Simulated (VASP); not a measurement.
# SrIn5 (P6/mmm) in VASP: single point with PBEsol

Aim: the single point of SrIn5 with PBEsol.

All numbers are computed with VASP 6.6.1; they aren't measurements. Logs are shortened: lines on timing, memory, paths and dates and some standing lists are left out, and cuts for length are marked.

## (1) The cell of the first run

Symmetry: P6/mmm, No. 191, hexagonal system. Conventional cell: a = 6.229 Å, b = 6.229 Å, c = 5.106 Å, α = 90.00°, β = 90.00°, γ = 120.00°. Sr (site symmetry 6/mmm) has 18 In at 3.60 to 4.03 Å within 4.7 Å. Within 4.1 Å of In (site symmetry mmm) lie 8 In at 3.11 to 3.12 Å and 4 Sr at 4.03 Å. In (site symmetry -6m2) has 9 In at 3.12 to 3.60 Å and 3 Sr at 3.60 Å within 4.1 Å.

## (2) Single point, PBEsol

File INCAR:

```
ALGO = Fast ; EDIFF = 1E-7
ENCUT = 520 ; GGA = PS
ISIF = 2 ; ISMEAR = 0
LASPH = T ; LCHARG = T
LELF = T ; LREAL = F
LVHAR = T ; LWAVE = F
NBANDS = 46 ; NELM = 60
PREC = Accurate ; SIGMA = 0.1
```

File KPOINTS:

```
k-points
0
Gamma
  6 6 8
```

File POSCAR:

```
SrIn5
1.0
    6.2292277711      0.0000000000      0.0000000000
   -3.1146138855      5.3946694958      0.0000000000
    0.0000000000      0.0000000000      5.1055163282
Sr In
1 5
Direct
    0.0000000000      0.0000000000      0.0000000000
    0.0000000000      0.5000000000      0.5000000000
    0.5000000000      0.5000000000      0.5000000000
    0.5000000000      0.0000000000      0.5000000000
    0.6666666667      0.3333333333      0.0000000000
    0.3333333333      0.6666666667      0.0000000000
```

Potentials or basis: VASP PAW PBE potentials, release 64 (Sr_sv, In_d).

On the command line:

```console
cat potpaw_PBE.64/Sr_sv/POTCAR potpaw_PBE.64/In_d/POTCAR > POTCAR
mpirun -np 1 vasp_std > vasp.out
```

OUTCAR:

```text
EDIFF = 1E-7
   ENCUT = 520
   GGA = PS
   ISIF = 2
   ISMEAR = 0
   LASPH = T
   LREAL = F
   NELM = 60
   PREC = Accurate

 ion  position               nearest neighbor table
   1  0.000  0.000  0.000-   5 3.60   6 3.60   5 3.60   6 3.60   5 3.60   6 3.60   4 4.03   4 4.03
                             4 4.03   4 4.03   2 4.03   2 4.03   2 4.03   2 4.03   3 4.03   3 4.03
   2  0.000  0.500  0.500-   3 3.11   3 3.11   4 3.11   4 3.11   5 3.12   6 3.12   5 3.12   6 3.12
                             1 4.03   1 4.03   1 4.03   1 4.03
   3  0.500  0.500  0.500-   2 3.11   2 3.11   4 3.11   4 3.11   5 3.12   6 3.12   5 3.12   6 3.12
                             1 4.03   1 4.03   1 4.03   1 4.03
   4  0.500  0.000  0.500-   3 3.11   3 3.11   2 3.11   2 3.11   5 3.12   6 3.12   5 3.12   6 3.12
                             1 4.03   1 4.03   1 4.03   1 4.03
   5  0.667  0.333  0.000-   2 3.12   2 3.12   4 3.12   4 3.12   3 3.12   3 3.12   1 3.60   6 3.60
                             6 3.60   1 3.60   1 3.60   6 3.60
   6  0.333  0.667  0.000-   2 3.12   2 3.12   4 3.12   4 3.12   3 3.12   3 3.12   1 3.60   5 3.60
                             5 3.60   1 3.60   1 3.60   5 3.60

  LATTYP: Found a hexagonal cell.
 ALAT       =     6.2292277711
 C/A-ratio  =     0.8196066215

  Lattice vectors:

 A1 = (   6.2292277711,   0.0000000000,   0.0000000000)
 A2 = (  -3.1146138855,   5.3946694958,   0.0000000000)
 A3 = (   0.0000000000,   0.0000000000,   5.1055163282)

Analysis of symmetry for initial positions (statically):
=====================================================================
 Subroutine PRICEL returns:
 Original cell was already a primitive cell.

 Routine SETGRP: Setting up the symmetry group for a
 hexagonal supercell.

 Subroutine GETGRP returns: Found 24 space group operations
 (whereof 24 operations were pure point group operations)
 out of a pool of 24 trial point group operations.

The static configuration has the point symmetry D_6h.

Analysis of symmetry for dynamics (positions and initial velocities):
=====================================================================
 Subroutine PRICEL returns:
 Original cell was already a primitive cell.

 Routine SETGRP: Setting up the symmetry group for a
 hexagonal supercell.

 Subroutine GETGRP returns: Found 24 space group operations
 (whereof 24 operations were pure point group operations)
 out of a pool of 24 trial point group operations.

The dynamic configuration has the point symmetry D_6h.

 Subroutine INISYM returns: Found 24 space group operations
 (whereof 24 operations are pure point group operations),
 and found     1 'primitive' translations

----------------------------------------------------------------------------------------

                                     Primitive cell

  volume of cell :     171.5690

  direct lattice vectors                    reciprocal lattice vectors
     6.229227771  0.000000000  0.000000000     0.160533542  0.092684084  0.000000000
    -3.114613885  5.394669496  0.000000000     0.000000000  0.185368168  0.000000000
     0.000000000  0.000000000  5.105516328     0.000000000  0.000000000  0.195866576

  length of vectors
     6.229227771  6.229227771  5.105516328     0.185368168  0.185368168  0.195866576

  position of ions in fractional coordinates (direct lattice)
     0.000000000  0.000000000  0.000000000
     1.000000000  0.500000000  0.500000000
     0.500000000  0.500000000  0.500000000
     0.500000000  0.000000000  0.500000000
     0.666666667  0.333333333  0.000000000
     0.333333333  0.666666667  0.000000000

  ion indices of the primitive-cell ions
   primitive index   ion index
                 1           1
                 2           2
                 3           3
                 4           4
                 5           5
                 6           6

----------------------------------------------------------------------------------------

 KPOINTS: k-points

Automatic generation of k-mesh.
 Grid dimensions read from file:
 generate k-points for:    6    6    8

 Generating k-lattice:

  Cartesian coordinates                     Fractional coordinates (reciprocal lattice)
     0.026755590  0.015447347  0.000000000     0.166666667  0.000000000  0.000000000
     0.000000000  0.030894695  0.000000000     0.000000000  0.166666667  0.000000000
     0.000000000  0.000000000  0.024483322     0.000000000  0.000000000  0.125000000

  Length of vectors
     0.030894695  0.030894695  0.024483322

  Shift w.r.t. Gamma in fractional coordinates (k-lattice)
     0.000000000  0.000000000  0.000000000

 Subroutine IBZKPT returns following result:
 ===========================================

 Found     35 irreducible k-points:

 Following reciprocal coordinates:
            Coordinates               Weight
  0.000000  0.000000  0.000000      1.000000
  0.166667 -0.000000  0.000000      6.000000
  0.333333 -0.000000  0.000000      6.000000
  0.500000 -0.000000  0.000000      3.000000
  0.166667  0.166667  0.000000      6.000000
  0.333333  0.166667  0.000000     12.000000
[... 16 lines left out ...]
  0.166667 -0.000000  0.375000     12.000000
  0.333333 -0.000000  0.375000     12.000000
 [... further k-points ...]
   k-points           NKPTS =     35   k-points in BZ     NKDIM =     35   number of bands    NBANDS=     46
   number of dos      NEDOS =    301   number of ions     NIONS =      6
   total plane-waves  NPLWV =  92160
   dimension x,y,z NGX =    48 NGY =   48 NGZ =   40
   dimension x,y,z NGXF=    96 NGYF=   96 NGZF=   80
   ions per type =               1   5
   NGX,Y,Z   is equivalent  to a cutoff of  12.81, 12.81, 13.02 a.u.
   NGXF,Y,Z  is equivalent  to a cutoff of  25.62, 25.62, 26.05 a.u.
 SYSTEM =  unknown system
   PREC   = accura    normal or accurate (medium, high low for compatibility)
   ISTART =      0    job   : 0-new  1-cont  2-samecut
   ICHARG =      2    charge: 1-file 2-atom 10-const
   ISPIN  =      1    spin polarized calculation?
   LNONCOLLINEAR =      F non collinear calculations
   LSORBIT =      F    spin-orbit coupling
   LASPH  =      T    aspherical Exc in radial PAW
   ENCUT  =  520.0 eV  38.22 Ry    6.18 a.u.  11.58 11.58  9.49*2*pi/ulx,y,z
   NELM   =     60;   NELMIN=  2; NELMDL= -5     # of ELM steps
   EDIFF  = 0.1E-06   stopping-criterion for ELM
   LREAL  =      F    real-space projection
   EDIFFG = 0.1E-05   stopping-criterion for IOM
   NSW    =      0    number of steps for IOM
   IBRION =     -1    ionic relax: 0-MD 1-quasi-New 2-CG
   NFREE  =      0    steps in history (QN), initial steepest desc. (CG)
   ISIF   =      2    stress and relaxation
   ISYM   =      2    0-nonsym 1-usesym 2-fastsym
   POTIM  = 0.5000    time-step for ionic-motion
   TEBEG  =    0.0;   TEEND  =   0.0 temperature during run
   PSTRESS=    0.0 pullay stress
   NELECT =      75.0000    total number of electrons
   NUPDOWN=      -1.0000    fix difference up-down
   EMIN   =  10.00;   EMAX   =-10.00  energy-range for DOS
   EFERMI =   0.00;   METHOD = LEGACY
   ISMEAR =     0;   SIGMA  =   0.10  broadening in eV -4-tet -1-fermi 0-gaus
   EFERMI_NEDOS =   21; number of points for ismear=-14 and -15
   IALGO  =     68    algorithm
   IMIX   =      4    mixing-type and parameters
     AMIX     =   0.40;   BMIX     =  1.00
     AMIX_MAG =   1.60;   BMIX_MAG =  1.00
  volume/ion in A,a.u.               =      28.59       192.97
  Fermi-wavevector in a.u.,A,eV,Ry     =   1.242460  2.347909 21.003400  1.543706
  Thomas-Fermi vector in A             =   2.376813
   LORBIT       =      0    0 simple, 1 ext, 2 COOP (PROOUT), +10 PAW based schemes
   GGA     = PS    functional components
   LHFCALC =     F    Hartree Fock is set to
   AEXX    =    0.0000 exact exchange contribution
   IVDW    =     0    specifies the selected vdW correction
   LEPSILON=     F    determine dielectric tensor
   LRPA    =     F    only Hartree local field effects (RPA)
 non-spin polarized calculation
 RMM-DIIS sequential band-by-band and
 Gauss-broadening in eV      SIGMA  =   0.10
  energy-cutoff  :      520.00
  volume of cell :      171.57
 maximum number of plane-waves:      4651
 NGX is ok and might be reduce to    48
   NGX = 23   NGY = 23   NGZ = 19

 number of electron      75.0000015 magnetization

 Free energy of the ion-electron system (eV)
  ---------------------------------------------------
  ext. energy  EPLUGINS =         0.00000000
  ---------------------------------------------------
  free energy    TOTEN  =       -17.79221301 eV

  energy without entropy =      -17.78112302  energy(sigma->0) =      -17.78666801

 E-fermi :   6.2355     XC(G=0):  -9.8576

 val. band max:        6.1924960051   @ k =   0.1667   0.1667   0.2500
 cond. band min:       6.2403764379   @ k =   0.1667   0.1667   0.0000
 fundamental gap:      0.0478804328
 Fermi energy:         6.2355478902

 k-point     1 :       0.0000    0.0000    0.0000
  band No.  band energies     occupation
      1     -30.0376      2.00000
      2     -12.0497      2.00000
      3     -12.0437      2.00000
      4     -12.0437      2.00000
      5      -8.7265      2.00000
      6      -8.5295      2.00000
[... 38 lines left out ...]
     45       8.8953      0.00000
     46       8.8953      0.00000

 k-point     2 :       0.1667   -0.0000    0.0000
  band No.  band energies     occupation
      1     -30.0375      2.00000
      2     -12.0499      2.00000
      3     -12.0449      2.00000
      4     -12.0436      2.00000
      5      -8.6963      2.00000
      6      -8.5205      2.00000
[... 38 lines left out ...]
     45       9.3933      0.00000
     46       9.6441      0.00000

 k-point     3 :       0.3333   -0.0000    0.0000
  band No.  band energies     occupation
      1     -30.0375      2.00000
      2     -12.0503      2.00000
      3     -12.0470      2.00000
      4     -12.0433      2.00000
      5      -8.6269      2.00000
      6      -8.5124      2.00000
[... 38 lines left out ...]
     45       9.4998      0.00000
     46       9.9470      0.00000

 k-point     4 :       0.5000   -0.0000    0.0000
  band No.  band energies     occupation
      1     -30.0375      2.00000
      2     -12.0505      2.00000
      3     -12.0480      2.00000
      4     -12.0432      2.00000
      5      -8.5887      2.00000
      6      -8.5101      2.00000
[... 920 lines left out ...]
     45      11.0115      0.00000
     46      11.0463      0.00000

 k-point    23 :       0.1667   -0.0000    0.3750
  band No.  band energies     occupation
      1     -30.0373      2.00000
      2     -12.0643      2.00000
      3     -12.0440      2.00000
      4     -12.0431      2.00000
      5      -8.6655      2.00000
      6      -8.6157      2.00000
[... 38 lines left out ...]
     45      10.8418      0.00000
     46      10.9917      0.00000

 k-point    24 :       0.3333   -0.0000    0.3750
  band No.  band energies     occupation
      1     -30.0372      2.00000
      2     -12.0639      2.00000
      3     -12.0450      2.00000
      4     -12.0424      2.00000
      5      -8.6234      2.00000
      6      -8.5615      2.00000
[... 38 lines left out ...]
     45      10.2008      0.00000
     46      10.4721      0.00000

 [... further k-points ...]

------------------------ aborting loop because EDIFF is reached ----------------------------------------

  FORCE on cell =-STRESS in cart. coord.  units (eV):
  Direction    XX          YY          ZZ          XY          YZ          ZX
  --------------------------------------------------------------------------------------
  -------------------------------------------------------------------------------------
  Total       -0.0039953     -0.0039953     -0.0160831     -0.0000000     -0.0000000      0.0000000
  in kB       -0.0373096     -0.0373096     -0.1501901     -0.0000000     -0.0000000      0.0000000
  external PRESSURE =      -0.0749364 kB  Pullay stress =       0.0000000 kB

 VOLUME and BASIS-vectors are now :
 -----------------------------------------------------------------------------
  energy-cutoff  :      520.00
  volume of cell :      171.57
      direct lattice vectors                 reciprocal lattice vectors
     6.229227771  0.000000000  0.000000000     0.160533542  0.092684084  0.000000000
    -3.114613885  5.394669496  0.000000000     0.000000000  0.185368168  0.000000000
     0.000000000  0.000000000  5.105516328     0.000000000  0.000000000  0.195866576

 POSITION                                       TOTAL-FORCE (eV/Angst)
 -----------------------------------------------------------------------------------
      0.00000      0.00000      0.00000        -0.000000      0.000000      0.000000
     -1.55731      2.69733      2.55276        -0.000000      0.000000      0.000000
      1.55731      2.69733      2.55276        -0.000000      0.000000      0.000000
      3.11461      0.00000      2.55276        -0.000000      0.000000      0.000000
      3.11461      1.79822      0.00000        -0.000000      0.000000      0.000000
     -0.00000      3.59645      0.00000         0.000000      0.000000      0.000000
 -----------------------------------------------------------------------------------
    total drift:                               -0.000000      0.000000     -0.000000

  FREE ENERGIE OF THE ION-ELECTRON SYSTEM (eV)
  ---------------------------------------------------
  free  energy   TOTEN  =       -17.7922130055 eV

  energy  without entropy=      -17.7811230165  energy(sigma->0) =      -17.78666801
```

Wall time 21 min (1 thread of Intel Xeon 8259CL, shared host); peak memory 0.44 GiB.

Results:

| Quantity | Value |
| --- | --- |
| Free energy | -17.7922 eV |
| Pressure | 0.0 GPa |
| Band gap on the k mesh | zero (an odd number of electrons rules out a gap without spin polarisation) |

Caveat: the PAW data sets were made with another functional, which shifts forces and pressure a little; spin-orbit coupling is left out, which moves the levels of the heavy elements.
